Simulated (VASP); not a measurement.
# TaCuN2 (R-3m) in VASP: single point with PBEsol

Aim: the single point of TaCuN2 with PBEsol.

Everything below comes from runs of VASP 6.6.1. Logs are shortened: lines on timing, memory, paths and dates and some standing lists are left out, and cuts for length are marked.

### Step 1. The cell of the first run

Symmetry: R-3m, No. 166, trigonal system. Conventional cell: a = 3.139 Å, b = 3.139 Å, c = 17.386 Å, α = 90.00°, β = 90.00°, γ = 120.00°. Within 2.8 Å of Ta (site symmetry -3m) lie 6 N at 2.10 Å. Within 2.4 Å of Cu (site symmetry -3m) lie 2 N at 1.85 Å. Within 2.4 Å of N (site symmetry 3m) lie 1 Cu at 1.85 Å and 3 Ta at 2.10 Å.

### Step 2. Single point, PBEsol

Contents of INCAR:

```
PREC = Accurate
ENCUT = 520
EDIFF = 1E-6
ISMEAR = 0
SIGMA = 0.01
LREAL = F
LASPH = T
NELM = 80
ALGO = Normal
ISIF = 2
LWAVE = F
LCHARG = F
GGA = PS
NBANDS = 24
```

Contents of KPOINTS:

```
Automatic mesh
0
Gamma
  6 6 6
```

Contents of POSCAR:

```
TaCuN2
1.0
    1.5697417283      0.9062908094      5.7952954659
   -1.5697417283      0.9062908094      5.7952954659
    0.0000000000     -1.8125816188      5.7952954659
Ta Cu N
1 1 2
Direct
    0.5000000000      0.5000000000      0.5000000000
    0.0000000000      0.0000000000      0.0000000000
    0.1061254960      0.1061254960      0.1061254960
    0.8938745040      0.8938745040      0.8938745040
```

Potentials or basis: VASP PAW PBE potentials, release 64 (Ta_pv, Cu, N).

Run with:

```
$ cat potpaw_PBE.64/Ta_pv/POTCAR potpaw_PBE.64/Cu/POTCAR potpaw_PBE.64/N/POTCAR > POTCAR
$ mpirun -np 1 vasp_std > vasp.out
```

OUTCAR:

```text
PREC = Accurate
   ENCUT = 520
   EDIFF = 1E-6
   ISMEAR = 0
   LREAL = F
   LASPH = T
   NELM = 80
   ISIF = 2
   GGA = PS

 ion  position               nearest neighbor table
   1  0.500  0.500  0.500-   3 2.10   3 2.10   4 2.10   4 2.10   3 2.10   4 2.10
   2  0.000  0.000  0.000-   3 1.85   4 1.85
   3  0.106  0.106  0.106-   2 1.85   1 2.10   1 2.10   1 2.10
   4  0.894  0.894  0.894-   2 1.85   1 2.10   1 2.10   1 2.10

  LATTYP: Found a trigonal (rhomboedric) cell.
 ALAT       =     6.0721414395
 COS(alpha) =     0.8663396346

  Lattice vectors:

 A1 = (   1.5697417283,   0.9062908094,   5.7952954659)
 A2 = (  -1.5697417283,   0.9062908094,   5.7952954659)
 A3 = (   0.0000000000,  -1.8125816188,   5.7952954659)

Analysis of symmetry for initial positions (statically):
=====================================================================
 Subroutine PRICEL returns:
 Original cell was already a primitive cell.

 Routine SETGRP: Setting up the symmetry group for a
 trigonal (rhombohedral) supercell.

 Subroutine GETGRP returns: Found 12 space group operations
 (whereof 12 operations were pure point group operations)
 out of a pool of 12 trial point group operations.

The static configuration has the point symmetry D_3d.

Analysis of symmetry for dynamics (positions and initial velocities):
=====================================================================
 Subroutine PRICEL returns:
 Original cell was already a primitive cell.

 Routine SETGRP: Setting up the symmetry group for a
 trigonal (rhombohedral) supercell.

 Subroutine GETGRP returns: Found 12 space group operations
 (whereof 12 operations were pure point group operations)
 out of a pool of 12 trial point group operations.

The dynamic configuration has the point symmetry D_3d.

 Subroutine INISYM returns: Found 12 space group operations
 (whereof 12 operations are pure point group operations),
 and found     1 'primitive' translations

----------------------------------------------------------------------------------------

                                     Primitive cell

  volume of cell :      49.4678

  direct lattice vectors                    reciprocal lattice vectors
     1.569741728  0.906290809  5.795295466     0.318523736  0.183899765  0.057517919
    -1.569741728  0.906290809  5.795295466    -0.318523736  0.183899765  0.057517919
     0.000000000 -1.812581619  5.795295466     0.000000000 -0.367799530  0.057517919

  length of vectors
     6.072141440  6.072141440  6.072141440     0.372269801  0.372269801  0.372269801

  position of ions in fractional coordinates (direct lattice)
     0.500000000  0.500000000  0.500000000
     0.000000000  0.000000000  0.000000000
     0.106125496  0.106125496  0.106125496
     0.893874504  0.893874504  0.893874504

  ion indices of the primitive-cell ions
   primitive index   ion index
                 1           1
                 2           2
                 3           3
                 4           4

----------------------------------------------------------------------------------------

 KPOINTS: Automatic mesh

Automatic generation of k-mesh.
 Grid dimensions read from file:
 generate k-points for:    6    6    6

 Generating k-lattice:

  Cartesian coordinates                     Fractional coordinates (reciprocal lattice)
     0.053087289  0.030649961  0.009586320     0.166666667  0.000000000  0.000000000
    -0.053087289  0.030649961  0.009586320     0.000000000  0.166666667  0.000000000
     0.000000000 -0.061299922  0.009586320     0.000000000  0.000000000  0.166666667

  Length of vectors
     0.062044967  0.062044967  0.062044967

  Shift w.r.t. Gamma in fractional coordinates (k-lattice)
     0.000000000  0.000000000  0.000000000

 Subroutine IBZKPT returns following result:
 ===========================================

 Found     32 irreducible k-points:

 Following reciprocal coordinates:
            Coordinates               Weight
  0.000000  0.000000  0.000000      1.000000
  0.166667  0.000000  0.000000      6.000000
  0.333333  0.000000  0.000000      6.000000
  0.500000  0.000000  0.000000      3.000000
  0.166667  0.166667  0.000000      6.000000
  0.333333  0.166667 -0.000000     12.000000
[... 16 lines left out ...]
  0.500000  0.500000  0.166667      6.000000
 -0.333333  0.500000  0.166667     12.000000
 [... further k-points ...]
   k-points           NKPTS =     32   k-points in BZ     NKDIM =     32   number of bands    NBANDS=     24
   number of dos      NEDOS =    301   number of ions     NIONS =      4
   total plane-waves  NPLWV = 110592
   dimension x,y,z NGX =    48 NGY =   48 NGZ =   48
   dimension x,y,z NGXF=    96 NGYF=   96 NGZF=   96
   ions per type =               1   1   2
   NGX,Y,Z   is equivalent  to a cutoff of  13.14, 13.14, 13.14 a.u.
   NGXF,Y,Z  is equivalent  to a cutoff of  26.28, 26.28, 26.28 a.u.
 SYSTEM =  unknown system
   PREC   = accura    normal or accurate (medium, high low for compatibility)
   ISTART =      0    job   : 0-new  1-cont  2-samecut
   ICHARG =      2    charge: 1-file 2-atom 10-const
   ISPIN  =      1    spin polarized calculation?
   LNONCOLLINEAR =      F non collinear calculations
   LSORBIT =      F    spin-orbit coupling
   LASPH  =      T    aspherical Exc in radial PAW
   ENCUT  =  520.0 eV  38.22 Ry    6.18 a.u.  11.29 11.29 11.29*2*pi/ulx,y,z
   NELM   =     80;   NELMIN=  2; NELMDL= -5     # of ELM steps
   EDIFF  = 0.1E-05   stopping-criterion for ELM
   LREAL  =      F    real-space projection
   EDIFFG = 0.1E-04   stopping-criterion for IOM
   NSW    =      0    number of steps for IOM
   IBRION =     -1    ionic relax: 0-MD 1-quasi-New 2-CG
   NFREE  =      0    steps in history (QN), initial steepest desc. (CG)
   ISIF   =      2    stress and relaxation
   ISYM   =      2    0-nonsym 1-usesym 2-fastsym
   POTIM  = 0.5000    time-step for ionic-motion
   TEBEG  =    0.0;   TEEND  =   0.0 temperature during run
   PSTRESS=    0.0 pullay stress
   NELECT =      32.0000    total number of electrons
   NUPDOWN=      -1.0000    fix difference up-down
   EMIN   =  10.00;   EMAX   =-10.00  energy-range for DOS
   EFERMI =   0.00;   METHOD = LEGACY
   ISMEAR =     0;   SIGMA  =   0.01  broadening in eV -4-tet -1-fermi 0-gaus
   EFERMI_NEDOS =   21; number of points for ismear=-14 and -15
   IALGO  =     38    algorithm
   IMIX   =      4    mixing-type and parameters
     AMIX     =   0.40;   BMIX     =  1.00
     AMIX_MAG =   1.60;   BMIX_MAG =  1.00
  volume/ion in A,a.u.               =      12.37        83.46
  Fermi-wavevector in a.u.,A,eV,Ry     =   1.415850  2.675569 27.274669  2.004632
  Thomas-Fermi vector in A             =   2.537246
   LORBIT       =      0    0 simple, 1 ext, 2 COOP (PROOUT), +10 PAW based schemes
   GGA     = PS    functional components
   LHFCALC =     F    Hartree Fock is set to
   AEXX    =    0.0000 exact exchange contribution
   IVDW    =     0    specifies the selected vdW correction
   LEPSILON=     F    determine dielectric tensor
   LRPA    =     F    only Hartree local field effects (RPA)
 non-spin polarized calculation
 Gauss-broadening in eV      SIGMA  =   0.01
  energy-cutoff  :      520.00
  volume of cell :       49.47
 maximum number of plane-waves:      1348
 NGX is ok and might be reduce to    48
   NGX = 23   NGY = 23   NGZ = 23

 number of electron      31.9999999 magnetization

 Free energy of the ion-electron system (eV)
  ---------------------------------------------------
  ext. energy  EPLUGINS =         0.00000000
  ---------------------------------------------------
  free energy    TOTEN  =       -36.46894166 eV

  energy without entropy =      -36.46894166  energy(sigma->0) =      -36.46894166

 E-fermi :   5.1876     XC(G=0): -11.7581

 val. band max:        5.0466115281   @ k =   0.5000   0.5000   0.5000
 cond. band min:       5.4784895121   @ k =   0.5000   0.0000   0.0000
 fundamental gap:      0.4318779840
 Fermi energy:         5.1875706717

 k-point     1 :       0.0000    0.0000    0.0000
  band No.  band energies     occupation
      1     -30.3938      2.00000
      2     -30.0703      2.00000
      3     -30.0703      2.00000
      4     -11.2601      2.00000
      5      -8.4453      2.00000
      6      -2.6912      2.00000
[... 16 lines left out ...]
     23      12.9817      0.00000
     24      14.6687      0.00000

 k-point     2 :       0.1667    0.0000    0.0000
  band No.  band energies     occupation
      1     -30.3655      2.00000
      2     -30.2322      2.00000
      3     -30.1049      2.00000
      4     -10.7475      2.00000
      5      -8.7202      2.00000
      6      -2.1919      2.00000
[... 16 lines left out ...]
     23      14.5374      0.00000
     24      14.8602      0.00000

 k-point     3 :       0.3333    0.0000    0.0000
  band No.  band energies     occupation
      1     -30.5430      2.00000
      2     -30.3067      2.00000
      3     -30.1734      2.00000
      4      -9.8132      2.00000
      5      -9.0433      2.00000
      6      -1.4356      2.00000
[... 16 lines left out ...]
     23      12.9895      0.00000
     24      15.5154      0.00000
[... 514 lines left out ...]
 k-point    23 :       0.5000    0.5000    0.1667
  band No.  band energies     occupation
      1     -30.5429      2.00000
      2     -30.3068      2.00000
      3     -30.1734      2.00000
      4      -9.8969      2.00000
      5      -8.9401      2.00000
      6      -1.8046      2.00000
[... 16 lines left out ...]
     23      13.4484      0.00000
     24      14.4070      0.00000

 k-point    24 :      -0.3333    0.5000    0.1667
  band No.  band energies     occupation
      1     -30.6120      2.00000
      2     -30.2948      2.00000
      3     -30.2757      2.00000
      4      -9.6645      2.00000
      5      -8.7472      2.00000
      6      -1.5846      2.00000
[... 16 lines left out ...]
     23      13.4585      0.00000
     24      15.3809      0.00000

 [... further k-points ...]

------------------------ aborting loop because EDIFF is reached ----------------------------------------

  FORCE on cell =-STRESS in cart. coord.  units (eV):
  Direction    XX          YY          ZZ          XY          YZ          ZX
  --------------------------------------------------------------------------------------
  -------------------------------------------------------------------------------------
  Total       -0.5991809     -0.5991809     -0.5893053      0.0000000      0.0000000      0.0000000
  in kB      -19.4064420    -19.4064420    -19.0865885      0.0000000      0.0000000      0.0000000
  external PRESSURE =     -19.2998241 kB  Pullay stress =       0.0000000 kB

 VOLUME and BASIS-vectors are now :
 -----------------------------------------------------------------------------
  energy-cutoff  :      520.00
  volume of cell :       49.47
      direct lattice vectors                 reciprocal lattice vectors
     1.569741728  0.906290809  5.795295466     0.318523736  0.183899765  0.057517919
    -1.569741728  0.906290809  5.795295466    -0.318523736  0.183899765  0.057517919
     0.000000000 -1.812581619  5.795295466     0.000000000 -0.367799530  0.057517919

 POSITION                                       TOTAL-FORCE (eV/Angst)
 -----------------------------------------------------------------------------------
      0.00000      0.00000      8.69294        -0.000000      0.000000      0.000000
      0.00000      0.00000      0.00000         0.000000     -0.000000     -0.000000
      0.00000      0.00000      1.84509        -0.000000     -0.000000     -0.160368
      0.00000      0.00000     15.54080        -0.000000     -0.000000      0.160368
 -----------------------------------------------------------------------------------
    total drift:                               -0.000000     -0.000000      0.000000

  FREE ENERGIE OF THE ION-ELECTRON SYSTEM (eV)
  ---------------------------------------------------
  free  energy   TOTEN  =       -36.4689416611 eV

  energy  without entropy=      -36.4689416611  energy(sigma->0) =      -36.46894166
```

Wall time 2.2 min (1 thread of Intel Xeon Platinum 8259CL at 2.50GHz (Skylake/Cascade Lake), shared host); peak memory 0.34 GiB.

Results:

```
Free energy            : -36.4689 eV
Pressure               : -1.9 GPa
Largest force          : 0.160 eV/Å
Band gap on the k mesh : 0.43 eV (least direct gap 0.82 eV)
```

Forces on the atoms (eV/Å):
```
Ta   0.000  0.000  0.000
Cu   0.000  0.000  0.000
N    0.000  0.000 -0.160
N    0.000  0.000  0.160
```

Caveat: the PAW data sets were made with another functional, which shifts forces and pressure a little; spin-orbit coupling is left out, which moves the levels of the heavy elements.
